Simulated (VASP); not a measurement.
# LaAs2Rh2 (P4/nmm) in VASP: notebook

LaAs2Rh2 is run at these levels: PBEsol+D3(BJ), PBEsol, BLYP+D3(BJ); tasks: single point.

All numbers are computed with VASP 6.6.1; they aren't measurements. Logs are shortened: lines on timing, memory, paths and dates and some standing lists are left out, and cuts for length are marked.

## 1. The cell of the first run

The structure is tetragonal, space group P4/nmm (No. 129). The conventional cell has a = 4.225 Å, b = 4.225 Å, c = 9.822 Å, α = 90.00°, β = 90.00°, γ = 90.00°. Within 4.3 Å of La (site symmetry 4mm) lie 9 As at 3.21 to 3.82 Å and 9 Rh at 3.23 to 3.60 Å and 4 La at 4.23 Å. Within 3.3 Å of As (site symmetry -4m2) lie 4 Rh at 2.42 Å and 4 As at 2.99 Å and 4 La at 3.21 Å. As (site symmetry 4mm) has 5 Rh at 2.40 to 2.50 Å and 4 La at 3.21 Å within 3.3 Å. Within 3.3 Å of Rh (site symmetry -4m2) lie 4 As at 2.50 Å and 4 Rh at 2.99 Å and 4 La at 3.27 Å. Rh (site symmetry 4mm) has 5 As at 2.40 to 2.42 Å and 4 La at 3.23 Å within 3.3 Å.

## 2. Single point, PBEsol+D3(BJ)

INCAR reads:

```
SYSTEM = LaAs2Rh2
  PREC = Accurate
  ENCUT = 520
  EDIFF = 1E-7
  ISMEAR = -1
  SIGMA = 0.1
  LREAL = .FALSE.
  LASPH = .TRUE.
  NELM = 60
  ALGO = Normal
  ISIF = 2
  LWAVE = .FALSE.
  LCHARG = .TRUE.
  GGA = PS
  IVDW = 12
  LELF = .TRUE.
  LVHAR = .TRUE.
  NBANDS = 62
```

KPOINTS reads:

```
Automatic mesh
0
G
  6 6 3
  0 0 0
```

POSCAR reads:

```
LaAs2Rh2
1.0
    4.2250057130      0.0000000000      0.0000000000
    0.0000000000      4.2250057130      0.0000000000
    0.0000000000      0.0000000000      9.8220120701
La As Rh
2 4 4
Direct
    0.0000000000      0.5000000000      0.2538172637
    0.5000000000      0.0000000000      0.7461827363
    0.0000000000      0.0000000000      0.5000000000
    0.5000000000      0.5000000000      0.5000000000
    0.0000000000      0.5000000000      0.8644288066
    0.5000000000      0.0000000000      0.1355711934
    0.0000000000      0.0000000000      0.0000000000
    0.5000000000      0.5000000000      0.0000000000
    0.0000000000      0.5000000000      0.6202147395
    0.5000000000      0.0000000000      0.3797852605
```

Potentials or basis: VASP PAW PBE potentials, release 64 (La, As, Rh_pv).

Command:

```bash
cat potpaw_PBE.64/La/POTCAR potpaw_PBE.64/As/POTCAR potpaw_PBE.64/Rh_pv/POTCAR > POTCAR
mpirun -np 1 vasp_std > vasp.out
```

OUTCAR:

```text
SYSTEM = LaAs2Rh2
   PREC = Accurate
   ENCUT = 520
   EDIFF = 1E-7
   ISMEAR = -1
   LREAL = .FALSE.
   LASPH = .TRUE.
   NELM = 60
   ISIF = 2
   GGA = PS
   IVDW = 12
 IVDW          = 12

 ion  position               nearest neighbor table
   1  0.000  0.500  0.254-   6 3.21   6 3.21   6 3.21   6 3.21   4 3.21   4 3.21   3 3.21   3 3.21
                            10 3.23  10 3.23  10 3.23  10 3.23   8 3.27   8 3.27   7 3.27   7 3.27
   2  0.500  0.000  0.746-   5 3.21   5 3.21   5 3.21   5 3.21   4 3.21   3 3.21   3 3.21   4 3.21
                             9 3.23   9 3.23   9 3.23   9 3.23   7 3.27   8 3.27   7 3.27   8 3.27
   3  0.000  0.000  0.500-   9 2.42  10 2.42   9 2.42  10 2.42   1 3.21   1 3.21   2 3.21   2 3.21

   4  0.500  0.500  0.500-   9 2.42  10 2.42  10 2.42   9 2.42   2 3.21   1 3.21   1 3.21   2 3.21

   5  0.000  0.500  0.864-   9 2.40   8 2.50   7 2.50   7 2.50   8 2.50   2 3.21   2 3.21   2 3.21
                             2 3.21
   6  0.500  0.000  0.136-  10 2.40   8 2.50   7 2.50   8 2.50   7 2.50   1 3.21   1 3.21   1 3.21
                             1 3.21
   7  0.000  0.000  0.000-   5 2.50   6 2.50   5 2.50   6 2.50   8 2.99   8 2.99   8 2.99   8 2.99
                             2 3.27   1 3.27   2 3.27   1 3.27
   8  0.500  0.500  0.000-   5 2.50   6 2.50   6 2.50   5 2.50   7 2.99   7 2.99   7 2.99   7 2.99
                             1 3.27   2 3.27   2 3.27   1 3.27
   9  0.000  0.500  0.620-   5 2.40   4 2.42   3 2.42   3 2.42   4 2.42   2 3.23   2 3.23   2 3.23
                             2 3.23
  10  0.500  0.000  0.380-   6 2.40   4 2.42   3 2.42   4 2.42   3 2.42   1 3.23   1 3.23   1 3.23
                             1 3.23

  LATTYP: Found a simple tetragonal cell.
 ALAT       =     4.2250057130
 C/A-ratio  =     2.3247334412

  Lattice vectors:

 A1 = (   4.2250057130,   0.0000000000,   0.0000000000)
 A2 = (   0.0000000000,   4.2250057130,   0.0000000000)
 A3 = (   0.0000000000,   0.0000000000,   9.8220120701)

Analysis of symmetry for initial positions (statically):
=====================================================================
 Subroutine PRICEL returns:
 Original cell was already a primitive cell.

 Routine SETGRP: Setting up the symmetry group for a
 simple tetragonal supercell.

 Subroutine GETGRP returns: Found 16 space group operations
 (whereof  8 operations were pure point group operations)
 out of a pool of 16 trial point group operations.

The static configuration has the point symmetry D_2d.
 The point group associated with its full space group is D_4h.

Analysis of symmetry for dynamics (positions and initial velocities):
=====================================================================
 Subroutine PRICEL returns:
 Original cell was already a primitive cell.

 Routine SETGRP: Setting up the symmetry group for a
 simple tetragonal supercell.

 Subroutine GETGRP returns: Found 16 space group operations
 (whereof  8 operations were pure point group operations)
 out of a pool of 16 trial point group operations.

The dynamic configuration has the point symmetry D_2d.
 The point group associated with its full space group is D_4h.

 Subroutine INISYM returns: Found 16 space group operations
 (whereof  8 operations are pure point group operations),
 and found     1 'primitive' translations

----------------------------------------------------------------------------------------

                                     Primitive cell

  volume of cell :     175.3295

  direct lattice vectors                    reciprocal lattice vectors
     4.225005713  0.000000000  0.000000000     0.236686070  0.000000000  0.000000000
     0.000000000  4.225005713  0.000000000     0.000000000  0.236686070  0.000000000
     0.000000000  0.000000000  9.822012070     0.000000000  0.000000000  0.101812133

  length of vectors
     4.225005713  4.225005713  9.822012070     0.236686070  0.236686070  0.101812133

  position of ions in fractional coordinates (direct lattice)
     0.000000000  0.500000000  0.253817264
     0.500000000  0.000000000  0.746182736
     0.000000000  0.000000000  0.500000000
     0.500000000  0.500000000  0.500000000
     0.000000000  0.500000000  0.864428807
     0.500000000  0.000000000  0.135571193
     0.000000000  0.000000000  0.000000000
     0.500000000  0.500000000  0.000000000
     0.000000000  0.500000000  0.620214739
     0.500000000  0.000000000  0.379785261

  ion indices of the primitive-cell ions
   primitive index   ion index
                 1           1
                 2           2
                 3           3
                 4           4
                 5           5
                 6           6
                 7           7
                 8           8
                 9           9
                10          10

----------------------------------------------------------------------------------------

 KPOINTS: Automatic mesh

[... 42 lines left out ...]
   PREC   = accura    normal or accurate (medium, high low for compatibility)
   ISTART =      0    job   : 0-new  1-cont  2-samecut
   ICHARG =      2    charge: 1-file 2-atom 10-const
   ISPIN  =      1    spin polarized calculation?
   LNONCOLLINEAR =      F non collinear calculations
   LSORBIT =      F    spin-orbit coupling
   LASPH  =      T    aspherical Exc in radial PAW
   ENCUT  =  520.0 eV  38.22 Ry    6.18 a.u.   7.86  7.86 18.26*2*pi/ulx,y,z
   NELM   =     60;   NELMIN=  2; NELMDL= -5     # of ELM steps
   EDIFF  = 0.1E-06   stopping-criterion for ELM
   LREAL  =      F    real-space projection
   EDIFFG = 0.1E-05   stopping-criterion for IOM
   NSW    =      0    number of steps for IOM
   IBRION =     -1    ionic relax: 0-MD 1-quasi-New 2-CG
   NFREE  =      0    steps in history (QN), initial steepest desc. (CG)
   ISIF   =      2    stress and relaxation
   ISYM   =      2    0-nonsym 1-usesym 2-fastsym
   POTIM  = 0.5000    time-step for ionic-motion
   TEBEG  =    0.0;   TEEND  =   0.0 temperature during run
   PSTRESS=    0.0 pullay stress
   NELECT =     102.0000    total number of electrons
   NUPDOWN=      -1.0000    fix difference up-down
   EMIN   =  10.00;   EMAX   =-10.00  energy-range for DOS
   EFERMI =   0.00;   METHOD = LEGACY
   ISMEAR =    -1;   SIGMA  =   0.10  broadening in eV -4-tet -1-fermi 0-gaus
   EFERMI_NEDOS =   21; number of points for ismear=-14 and -15
   IALGO  =     38    algorithm
   IMIX   =      4    mixing-type and parameters
     AMIX     =   0.40;   BMIX     =  1.00
     AMIX_MAG =   1.60;   BMIX_MAG =  1.00
  volume/ion in A,a.u.               =      17.53       118.32
  Fermi-wavevector in a.u.,A,eV,Ry     =   1.366648  2.582589 25.411949  1.867726
  Thomas-Fermi vector in A             =   2.492770
   LORBIT       =      0    0 simple, 1 ext, 2 COOP (PROOUT), +10 PAW based schemes
   GGA     = PS    functional components
   LHFCALC =     F    Hartree Fock is set to
   AEXX    =    0.0000 exact exchange contribution
   IVDW    =    12    specifies the selected vdW correction
   LEPSILON=     F    determine dielectric tensor
   LRPA    =     F    only Hartree local field effects (RPA)
 non-spin polarized calculation
  energy-cutoff  :      520.00
  volume of cell :      175.33
 maximum number of plane-waves:      4746
 NGX is ok and might be reduce to    32
   NGX = 15   NGY = 15   NGZ = 37

 number of electron     101.9999958 magnetization

 Free energy of the ion-electron system (eV)
  ---------------------------------------------------
  ext. energy  EPLUGINS =         0.00000000
  ---------------------------------------------------
  free energy    TOTEN  =       -73.67790000 eV

  energy without entropy =      -73.48928876  energy(sigma->0) =      -73.58359438

 E-fermi :  10.1111     XC(G=0): -12.1174

 val. band max:       10.0891188991   @ k =   0.3333   0.0000   0.0000
 cond. band min:      10.1225770414   @ k =   0.1667   0.0000   0.0000
 fundamental gap:      0.0334581422
 Fermi energy:        10.1111393578

 k-point     1 :       0.0000    0.0000    0.0000
  band No.  band energies     occupation
      1     -36.4540      2.00000
      2     -36.4511      2.00000
      3     -36.4511      2.00000
      4     -36.4496      2.00000
      5     -36.4496      2.00000
      6     -36.4443      2.00000
[... 1289 lines left out ...]
     61      12.8029      0.00000
     62      12.8145      0.00000

------------------------ aborting loop because EDIFF is reached ----------------------------------------

 Edisp (eV)   -5.69694

 E8    (eV) :    -3.9558

  FORCE on cell =-STRESS in cart. coord.  units (eV):
  Direction    XX          YY          ZZ          XY          YZ          ZX
  --------------------------------------------------------------------------------------
  -------------------------------------------------------------------------------------
  Total       0.28141     0.28141     0.24725     0.00000     0.00000     0.00000
  in kB       2.57159     2.57159     2.25936     0.00000     0.00000     0.00000
  external pressure =        2.47 kB  Pullay stress =        0.00 kB

 VOLUME and BASIS-vectors are now :
 -----------------------------------------------------------------------------
  energy-cutoff  :      520.00
  volume of cell :      175.33
      direct lattice vectors                 reciprocal lattice vectors
     4.225005713  0.000000000  0.000000000     0.236686070  0.000000000  0.000000000
     0.000000000  4.225005713  0.000000000     0.000000000  0.236686070  0.000000000
     0.000000000  0.000000000  9.822012070     0.000000000  0.000000000  0.101812133

 POSITION                                       TOTAL-FORCE (eV/Angst)
 -----------------------------------------------------------------------------------
      0.00000      2.11250      2.49300         0.000000      0.000000     -0.004530
      2.11250      0.00000      7.32902        -0.000000      0.000000      0.004530
      0.00000      0.00000      4.91101         0.000000     -0.000000     -0.000000
      2.11250      2.11250      4.91101         0.000000      0.000000     -0.000000
      0.00000      2.11250      8.49043         0.000000      0.000000     -0.014379
      2.11250      0.00000      1.33158         0.000000      0.000000      0.014379
      0.00000      0.00000      0.00000         0.000000      0.000000     -0.000000
      2.11250      2.11250      0.00000         0.000000      0.000000     -0.000000
      0.00000      2.11250      6.09176         0.000000      0.000000      0.021476
      2.11250      0.00000      3.73026         0.000000      0.000000     -0.021476
 -----------------------------------------------------------------------------------
    total drift:                                0.000000     -0.000000     -0.000000

  FREE ENERGIE OF THE ION-ELECTRON SYSTEM (eV)
  ---------------------------------------------------
  free  energy   TOTEN  =       -79.3748402397 eV

  energy  without entropy=      -79.1862289966  energy(sigma->0) =      -79.28053462
```

Wall time 3.2 min (1 thread of Intel Xeon 6975P-C (Granite Rapids), shared host); peak memory 0.38 GiB.

What came out:

| Property | Result |
| --- | --- |
| Free energy | -79.3748 eV |
| Pressure | 0.2 GPa |
| Largest force | 0.021 eV/Å |
| Band gap on the k mesh | zero (bands 51 and 52 overlap by 1.94 eV) |
| Dispersion energy per atom | -0.570 eV |

Forces in eV/Å, atoms in the order of the input:
```
La   0.000  0.000 -0.005
La   0.000  0.000  0.005
As   0.000  0.000  0.000
As   0.000  0.000  0.000
As   0.000  0.000 -0.014
As   0.000  0.000  0.014
Rh   0.000  0.000  0.000
Rh   0.000  0.000  0.000
Rh   0.000  0.000  0.021
Rh   0.000  0.000 -0.021
```

Caveat: the PAW data sets were made with another functional, which shifts forces and pressure a little; spin-orbit coupling is left out, which moves the levels of the heavy elements.

## 3. Single point, PBEsol

This run uses another cell than the first one, of 18.13 Å³/atom.

INCAR reads:

```
  ALGO = Normal
  EDIFF = 1E-6
  ENCUT = 520
  GGA = PS
  ISIF = 2
  ISMEAR = -1
  LASPH = T
  LCHARG = F
  LREAL = F
  LWAVE = F
  NBANDS = 62
  NELM = 100
  PREC = Accurate
  SIGMA = 0.1
```

KPOINTS reads:

```
k-points
0
Gamma
  6 6 3
```

POSCAR reads:

```
LaAs2Rh2
1.0
    4.2791024396      0.0000000000      0.0000000000
    0.0000000000      4.2791024396      0.0000000000
    0.0000000000      0.0000000000      9.8991136478
La As Rh
2 4 4
Direct
    0.0000000000      0.5000000000      0.2541385755
    0.5000000000      0.0000000000      0.7458614245
    0.0000000000      0.0000000000      0.5000000000
    0.5000000000      0.5000000000      0.5000000000
    0.0000000000      0.5000000000      0.8649843064
    0.5000000000      0.0000000000      0.1350156936
    0.0000000000      0.0000000000      0.0000000000
    0.5000000000      0.5000000000      0.0000000000
    0.0000000000      0.5000000000      0.6193517574
    0.5000000000      0.0000000000      0.3806482426
```

Potentials or basis: VASP PAW PBE potentials, release 64 (La, As, Rh_pv).

Command:

```bash
cat potpaw_PBE.64/La/POTCAR potpaw_PBE.64/As/POTCAR potpaw_PBE.64/Rh_pv/POTCAR > POTCAR
mpirun -np 1 vasp_std > vasp.out
```

It took 3 min on 1 thread of Intel Xeon 6975P-C (Granite Rapids), shared host; peak memory 0.4 GiB.

Results (log left out):

```yaml
Free_energy: -73.7833 eV
Pressure: 0.2 GPa
Largest_force: 0.017 eV/Å
Band_gap_on_the_k_mesh: zero (bands 51 and 52 overlap by 1.87 eV)
```

Forces on the atoms (eV/Å):
```
La   0.000  0.000 -0.004
La   0.000  0.000  0.004
As   0.000  0.000  0.000
As   0.000  0.000  0.000
As   0.000  0.000 -0.008
As   0.000  0.000  0.008
Rh   0.000  0.000  0.000
Rh   0.000  0.000  0.000
Rh   0.000  0.000  0.017
Rh   0.000  0.000 -0.017
```

Levels at points of the mesh, in eV from the Fermi level:
```tsv
k point	band 47	band 48	band 49	band 50	band 51	band 52	band 53	band 54	band 55	band 56
(0.00, 0.00, 0.00)	-0.69	-0.69	-0.41	-0.30	0.46	0.96	0.96	1.42	1.65	1.96
(0.50, 0.00, 0.00)	-1.19	-1.19	-0.65	-0.65	-0.01	-0.01	1.33	1.33	1.36	1.36
(0.50, 0.50, 0.00)	-1.72	-1.72	-1.65	-1.65	-1.23	-1.23	0.13	0.13	2.41	2.41
```

Caveat: the PAW data sets were made with another functional, which shifts forces and pressure a little; spin-orbit coupling is left out, which moves the levels of the heavy elements.

## 4. Single point, BLYP+D3(BJ)

This run uses another cell than the first one, of 18.43 Å³/atom.

INCAR reads:

```
PREC     = Accurate       # precision mode
ENCUT    = 520            # plane-wave cutoff, eV
EDIFF    = 1E-6           # SCF threshold, eV
ISMEAR   = -1             # smearing method
SIGMA    = 0.1            # smearing width, eV
LREAL    = F              # projectors in reciprocal space
LASPH    = T              # aspherical terms in the spheres
NELM     = 80             # most SCF steps
ALGO     = Normal         # electronic algorithm
ISIF     = 2              # what is computed and relaxed
LWAVE    = F              # write WAVECAR
LCHARG   = T              # write CHGCAR
GGA      = B5             # functional
ALDAX    = 1.0          
AGGAX    = 1.0          
AGGAC    = 1.0          
ALDAC    = 0.0          
IVDW     = 12             # dispersion correction
VDW_S6   = 1.0          
VDW_S8   = 2.6996       
VDW_A1   = 0.4298       
VDW_A2   = 4.2359       
LELF     = T              # ELF
LVHAR    = T            
NBANDS   = 62             # bands
```

KPOINTS reads:

```
regular mesh
0
Gamma
  6 6 3
```

POSCAR reads:

```
LaAs2Rh2
1.0
    4.3009760422      0.0000000000      0.0000000000
    0.0000000000      4.3009760422      0.0000000000
    0.0000000000      0.0000000000      9.9627646835
La As Rh
2 4 4
Direct
    0.0000000000      0.5000000000      0.2529882112
    0.5000000000      0.0000000000      0.7470117888
    0.0000000000      0.0000000000      0.5000000000
    0.5000000000      0.5000000000      0.5000000000
    0.0000000000      0.5000000000      0.8646534951
    0.5000000000      0.0000000000      0.1353465049
    0.0000000000      0.0000000000      0.0000000000
    0.5000000000      0.5000000000      0.0000000000
    0.0000000000      0.5000000000      0.6216113453
    0.5000000000      0.0000000000      0.3783886547
```

Command:

```bash
cat potpaw_PBE.64/La/POTCAR potpaw_PBE.64/As/POTCAR potpaw_PBE.64/Rh_pv/POTCAR > POTCAR
mpirun -np 1 vasp_std > vasp.out
```

Run time: 4.2 min. Hardware: 1 thread of Intel Xeon 6975P-C (Granite Rapids), shared host; peak memory 0.39 GiB.

Results (log left out):

* Free energy: -69.8363 eV
* Pressure: 0.4 GPa
* Largest force: 0.021 eV/Å
* Band gap on the k mesh: zero (bands 51 and 52 overlap by 1.91 eV)
* Dispersion energy per atom: -1.285 eV

Forces on the atoms (eV/Å):
```
La   0.000  0.000 -0.005
La   0.000  0.000  0.005
As   0.000  0.000  0.000
As   0.000  0.000  0.000
As   0.000  0.000 -0.005
As   0.000  0.000  0.005
Rh   0.000  0.000  0.000
Rh   0.000  0.000  0.000
Rh   0.000  0.000  0.021
Rh   0.000  0.000 -0.021
```

Levels at points of the mesh, in eV from the Fermi level:
```
           k point  band 49  band 50  band 51  band 52  band 53  band 54
(0.00, 0.00, 0.00)    -0.55    -0.29     0.60     0.84     0.84     1.49
(0.50, 0.00, 0.00)    -0.63    -0.63     0.02     0.02     1.21     1.21
(0.50, 0.50, 0.00)    -1.64    -1.64    -1.19    -1.19     0.12     0.12
```

Caveat: the dispersion term is far too large for a dense solid, which distorts pressure and volume; the PAW data sets were made with another functional, which shifts forces and pressure a little; spin-orbit coupling is left out, which moves the levels of the heavy elements.

## 5. Overview

```csv
level,cell,gap on the mesh (eV),pressure (GPa),largest force (eV/Å)
PBEsol+D3(BJ),"a = 4.225, b = 4.225, c = 9.822 Å, 10 atoms, atomic positions A",none,0.2,0.02
PBEsol,"a = 4.279, b = 4.279, c = 9.899 Å, 10 atoms, atomic positions B",none,0.2,0.02
BLYP+D3(BJ),"a = 4.301, b = 4.301, c = 9.963 Å, 10 atoms, atomic positions C",none,0.4,0.02
```

Alike in all rows: task single point; potentials or basis VASP PAW PBE potentials, release 64 (La, As, Rh_pv); no spin polarisation; k mesh 6 × 6 × 3; cutoff (eV) 520; smearing fermi-dirac 0.1 eV.

Caveats: the PAW data sets were made with another functional, which shifts forces and pressure a little; spin-orbit coupling is left out, which moves the levels of the heavy elements; the dispersion term is far too large for a dense solid, which distorts pressure and volume (at least some runs).

Total energies depend on the potentials used, so only differences within one code and one set of settings carry meaning.

The gap in the log of VASP goes by the Fermi energy; the results here count the filled bands.